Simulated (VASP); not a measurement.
## A single sheet of MgI2 in VASP

Aim: model a single sheet of MgI2 by a slab and find how far its highest filled level lies below the vacuum.

Method: PBEsol; plane waves and PAW (I, Mg), in VASP 6.6.1.

## (1) The starting structure

The cell holds 3 atoms: 2 I and 1 Mg. Its edges and angles: a = 4.140 Å, b = 4.140 Å, c = 18.440 Å, α = 90.0°, β = 90.0°, γ = 120.0°. It derives from MgI2. 1 sheet cut from a layered arrangement of the crystal. Vacuum lies along c.

## (2) Surface relaxation

All atoms relax at the fixed cell.

INCAR

```
SYSTEM = MgI2
PREC = Normal
ENCUT = 300
EDIFF = 1E-05
NELM = 120
ISMEAR = 0
SIGMA = 0.05
LREAL = .FALSE.
ALGO = Fast
GGA = PS
NBANDS = 14
LORBIT = 11
LWAVE = .FALSE.
LCHARG = .FALSE.
KPAR = 2
IBRION = 2
NSW = 40
ISIF = 2
EDIFFG = -0.03
POTIM = 0.4
MAXMIX = 40
IDIPOL = 3
LDIPOL = .TRUE.
DIPOL = 0.5 0.5 0.5
```

POSCAR

```
MgI2
1.0
    4.1400000000      0.0000000000      0.0000000000
   -2.0700000000      3.5853451720      0.0000000000
    0.0000000000      0.0000000000     18.4400000000
I Mg
2 1
Direct
    0.3333333330      0.6666666670      0.5932754880
    0.6666666670      0.3333333330      0.4067245120
    0.0000000000      0.0000000000      0.5000000000
```

KPOINTS

```
Automatic mesh
0
Gamma
9 9 1
0 0 0
```

The projector-augmented-wave data sets are I and Mg (PBE family, release 64).

Started as:

```
$ mpirun -np 2 vasp_std
```

Log:

```text
[banner, memory and clock lines left out]
running    2 mpi-ranks, on    1 nodes
 distrk:  each k-point on    1 cores,    2 groups
 distr:  one band on    1 cores,    1 groups

 POSCAR found type information on POSCAR I Mg
 POSCAR found :  2 types and       3 ions
|                                                                             |
|               ----> ADVICE to this user running VASP <----                  |
|                                                                             |
|     You enforced a specific xc type in the INCAR file but a different       |
|     [... a line on the potential file left out ...]
|     I HOPE YOU KNOW WHAT YOU ARE DOING!                                     |
|                                                                             |

 LDA part: xc-table for (Slater+PW92), standard interpolation
 POSCAR, INCAR and KPOINTS ok, starting setup
 FFT: planning ... GRIDC
 FFT: planning ... GRID_SOFT
 FFT: planning ... GRID
 WAVECAR not read
 entering main loop
       N       E                     dE             d eps       ncg     rms          rms(c)
DAV:   1     0.830271386349E+02    0.83027E+02   -0.34751E+03   336   0.504E+02
DAV:   2     0.120564797923E+01   -0.81821E+02   -0.75213E+02   526   0.115E+02
DAV:   3    -0.825508590087E+01   -0.94607E+01   -0.93995E+01   444   0.452E+01
DAV:   4    -0.855536681165E+01   -0.30028E+00   -0.30022E+00   464   0.102E+01
DAV:   5    -0.855940479984E+01   -0.40380E-02   -0.40379E-02   456   0.127E+00    0.383E+00
RMM:   6    -0.841880553935E+01    0.14060E+00   -0.12988E-01   336   0.155E+00    0.246E+00
RMM:   7    -0.838985809328E+01    0.28947E-01   -0.19287E-01   336   0.192E+00    0.534E-01
RMM:   8    -0.838341523084E+01    0.64429E-02   -0.20091E-02   336   0.740E-01    0.164E-01
RMM:   9    -0.838340363948E+01    0.11591E-04   -0.11697E-03   345   0.248E-01    0.448E-02
RMM:  10    -0.838342164291E+01   -0.18003E-04   -0.18968E-04   355   0.980E-02    0.337E-02
RMM:  11    -0.838345326989E+01   -0.31627E-04   -0.49793E-05   310   0.463E-02    0.445E-02
RMM:  12    -0.838345111437E+01    0.21555E-05   -0.12348E-05   247   0.249E-02
   1 F= -.83834511E+01 E0= -.83834511E+01  d E =-.838345E+01
 curvature:   0.00 expect dE= 0.000E+00 dE for cont linesearch  0.000E+00
 trial: gam= 0.00000 g(F)=  0.548E-02 g(S)=  0.000E+00 ort = 0.000E+00 (trialstep = 0.100E+01)
 search vector abs. value=  0.548E-02
 bond charge predicted
       N       E                     dE             d eps       ncg     rms          rms(c)
DAV:   1    -0.838791429980E+01   -0.44610E-02   -0.14935E-01   450   0.198E+00    0.171E-01
RMM:   2    -0.838841342394E+01   -0.49912E-03   -0.55980E-03   336   0.471E-01    0.115E-01
RMM:   3    -0.838848852325E+01   -0.75099E-04   -0.61291E-04   336   0.186E-01    0.476E-02
RMM:   4    -0.838850309299E+01   -0.14570E-04   -0.11105E-04   337   0.912E-02    0.323E-02
RMM:   5    -0.838851520523E+01   -0.12112E-04   -0.37006E-05   311   0.460E-02    0.111E-02
RMM:   6    -0.838851502199E+01    0.18323E-06   -0.80068E-06   237   0.216E-02
   2 F= -.83885150E+01 E0= -.83885150E+01  d E =-.506391E-02
[...]
3 F= -.83953769E+01 E0= -.83953769E+01  d E =-.119257E-01
[...]
4 F= -.83978217E+01 E0= -.83978217E+01  d E =-.143706E-01
 curvature:  -2.07 expect dE=-0.831E-03 dE for cont linesearch -0.831E-03
 ZBRENT: bracketing found
 ZBRENT: interpolating
 opt :   5.3493  next Energy=    -8.398864 (dE=-0.154E-01)
 bond charge predicted
       N       E                     dE             d eps       ncg     rms          rms(c)
DAV:   1    -0.839763734797E+01    0.17649E-03   -0.29347E-01   348   0.278E+00    0.245E-01
RMM:   2    -0.839857891678E+01   -0.94157E-03   -0.11142E-02   336   0.657E-01    0.722E-02
RMM:   3    -0.839868653307E+01   -0.10762E-03   -0.10592E-03   336   0.260E-01    0.211E-02
RMM:   4    -0.839871185467E+01   -0.25322E-04   -0.25019E-04   341   0.132E-01    0.226E-02
RMM:   5    -0.839871942336E+01   -0.75687E-05   -0.62691E-05   318   0.658E-02
   5 F= -.83987194E+01 E0= -.83987194E+01  d E =-.152683E-01
 curvature:  -2.59 expect dE=-0.179E-04 dE for cont linesearch -0.179E-04
 trial: gam=-0.03428 g(F)=  0.692E-05 g(S)=  0.000E+00 ort = 0.195E-03 (trialstep = 0.187E+01)
 search vector abs. value=  0.884E-08
 reached required accuracy - stopping structural energy minimisation
```

Wall time 12 s (2 MPI ranks of AMD EPYC 7R43, shared host); peak memory 0.3 GiB.

Lines that name or quote the potential files are left out of all logs, and their timing lines are given in words.

OUTCAR, selected parts (step 2):

```text
ion  position               nearest neighbor table
   1  0.333  0.667  0.593-   3 2.94   3 2.94   3 2.94
   2  0.667  0.333  0.407-   3 2.94   3 2.94   3 2.94
   3  0.000  0.000  0.500-   1 2.94   2 2.94   2 2.94   1 2.94   2 2.94   1 2.94

  LATTYP: Found a hexagonal cell.
 ALAT       =     4.1400000000
 C/A-ratio  =     4.4541062802

 Subroutine GETGRP returns: Found 12 space group operations
 (whereof 12 operations were pure point group operations)

The static configuration has the point symmetry D_3d.

 Found     12 irreducible k-points:

   k-points           NKPTS =     12   k-points in BZ     NKDIM =     12   number of bands    NBANDS=     14

   dimension x,y,z NGX =    18 NGY =   18 NGZ =   80
   dimension x,y,z NGXF=    36 NGYF=   36 NGZF=  160

   ENCUT  =  300.0 eV  22.05 Ry    4.70 a.u.   5.85  5.85 26.04*2*pi/ulx,y,z

   NELECT =      16.0000    total number of electrons

 k-points in reciprocal lattice and weights: Automatic mesh
   0.00000000  0.00000000  0.00000000       0.012
   0.11111111  0.00000000  0.00000000       0.074
   0.22222222  0.00000000  0.00000000       0.074
   0.33333333  0.00000000  0.00000000       0.074
   0.44444444  0.00000000  0.00000000       0.074
   0.11111111  0.11111111  0.00000000       0.074
   0.22222222  0.11111111  0.00000000       0.148
   0.33333333  0.11111111  0.00000000       0.148
   0.44444444  0.11111111  0.00000000       0.074
   0.22222222  0.22222222  0.00000000       0.074
   0.33333333  0.22222222  0.00000000       0.148
   0.33333333  0.33333333  0.00000000       0.025

 dipolmoment           0.000000      0.000000     -0.000000 electrons x Angstroem

 average (electrostatic) potential at core
       1 -97.5682       2 -97.5682       3 -43.8312

 E-fermi :  -2.9607

 k-point     1 :       0.0000    0.0000    0.0000
  band No.  band energies     occupation
    ...
      4      -3.8937      2.00000
      5      -3.4965      2.00000
      6      -3.4965      2.00000
      7      -3.2086      2.00000
      8      -3.2086      2.00000
      9       0.8440      0.00000
     10       1.6047      0.00000
     11       2.8502      0.00000
     12       2.9455      0.00000
     13       3.4818      0.00000
    ...

 k-point     2 :       0.1111    0.0000    0.0000
  band No.  band energies     occupation
    ...
      4      -4.1372      2.00000
      5      -3.7543      2.00000
      6      -3.6509      2.00000
      7      -3.6117      2.00000
      8      -3.2407      2.00000
      9       1.2711      0.00000
     10       2.0835      0.00000
     11       2.7652      0.00000
     12       2.9815      0.00000
     13       3.3845      0.00000
    ...

 k-point     3 :       0.2222    0.0000    0.0000
  band No.  band energies     occupation
    ...
      4      -5.0529      2.00000
      5      -4.3778      2.00000
      6      -3.9544      2.00000
      7      -3.7556      2.00000
      8      -3.3754      2.00000
      9       1.4291      0.00000
     10       2.2618      0.00000
     11       2.9229      0.00000
     12       3.3317      0.00000
     13       3.7913      0.00000
    ...

  Total       -0.1058201     -0.1058201     -0.0176585      0.0000000      0.0000000      0.0000000
  in kB       -0.6194217     -0.6194217     -0.1033647      0.0000000      0.0000000      0.0000000
  external PRESSURE =      -0.4474027 kB  Pullay stress =       0.0000000 kB

  energy-cutoff  :      300.00
  volume of cell :      273.71
      direct lattice vectors                 reciprocal lattice vectors
     4.140000000  0.000000000  0.000000000     0.241545894  0.139456587  0.000000000
    -2.070000000  3.585345172  0.000000000     0.000000000  0.278913173  0.000000000
     0.000000000  0.000000000 18.440000000     0.000000000  0.000000000  0.054229935

 POSITION                                       TOTAL-FORCE (eV/Angst)
 -----------------------------------------------------------------------------------
     -0.00000      2.39023     10.88499        -0.000000     -0.000000     -0.009470
      2.07000      1.19512      7.55501         0.000000      0.000000      0.009470
      0.00000      0.00000      9.22000         0.000000      0.000000      0.000000
 -----------------------------------------------------------------------------------
    total drift:                                0.000000      0.000000     -0.000000

  FREE ENERGIE OF THE ION-ELECTRON SYSTEM (eV)
  ---------------------------------------------------
  free  energy   TOTEN  =        -8.3987194234 eV

  energy  without entropy=       -8.3987194234  energy(sigma->0) =       -8.39871942

 reached required accuracy - stopping structural energy minimisation

 vacuum level on the upper side and lower side of the slab         3.182         3.182

 total charge
# of ion       s       p       d       tot
------------------------------------------
    1        1.504   2.815   0.012   4.331
    2        1.504   2.815   0.012   4.331
    3        0.139   0.114   0.028   0.282
--------------------------------------------------
tot          3.147   5.744   0.053   8.944

[... 3 further parts left out ...]
```

CONTCAR:

```
MgI2
   1.00000000000000
     4.1399999999999997    0.0000000000000000    0.0000000000000000
    -2.0699999999999998    3.5853451719999998    0.0000000000000000
     0.0000000000000000    0.0000000000000000   18.4400000000000013
  I               Mg
     2     1
Direct
     0.3333333329999988    0.6666666670000012    0.5902922217219190
     0.6666666670000012    0.3333333329999988    0.4097077782780811
     0.0000000000000000    0.0000000000000000    0.5000000000000000
```

The gap is read on the k-mesh alone, so it is an upper bound where the band edges lie off the mesh. The PAW data sets were made with PBE, which is usual practice but a small mismatch for other functionals. The run keeps the 12 symmetry operations of its start, so it cannot find a distortion of lower symmetry.

The steps of the relaxation:

| step | energy less that of the first step (eV) | largest force (eV/Å) |
| --- | --- | --- |
| 1 | 0.0000 | 0.2665 |
| 2 | -0.0051 | 0.2184 |
| 3 | -0.0119 | 0.1250 |
| 4 | -0.0144 | 0.0722 |
| 5 | -0.0153 | 0.0095 |

The atoms that moved most (Å):

| atom | dx | dy | dz | length |
| --- | --- | --- | --- | --- |
| I2 | 0.000 | 0.000 | 0.055 | 0.055 |
| I1 | 0.000 | 0.000 | -0.055 | 0.055 |

Final coordinates:

```xyz
3
Lattice="4.1400 0.0000 0.0000 -2.0700 3.5853 0.0000 0.0000 0.0000 18.4400" Properties=species:S:1:pos:R:3
I     0.0000    2.3902   10.8850
I     2.0700    1.1951    7.5550
Mg    0.0000    0.0000    9.2200
```

Numbers from this step:

```
electronic cycles              : 35
electrons                      : 16
free energy (TOTEN)            : -8.399 eV
Fermi energy                   : -2.961 eV
metallic                       : no
dipole moment                  : 0, 0, 0 e·Å
gap on the k-mesh              : 3.666 eV
least direct gap on the k-mesh : 4.053 eV
```

The run ended after 5 ionic steps, 0.015 eV below its first step, once the forces on the free atoms met EDIFFG = -0.03.

(Part 1 of 2 ends here.)

[Lines on the potential files, build, host, timing and source positions are cut from VASP's logs without a mark.]

[Logs are printed without paths, hosts, clocks, repeated set-up lines and the standing remarks that a program may print on its own settings, such as how far it seeks lower states.]

[Hosts, paths, dates, database ids (printed as entryN), source tags and the programs' standing remarks are cut or masked in the printed files.]

[Runs that stopped without an error message from VASP are left out.]

[In band tables of VASP the shares of atoms and orbitals are scaled to a sum of 1 inside the atoms' spheres.]
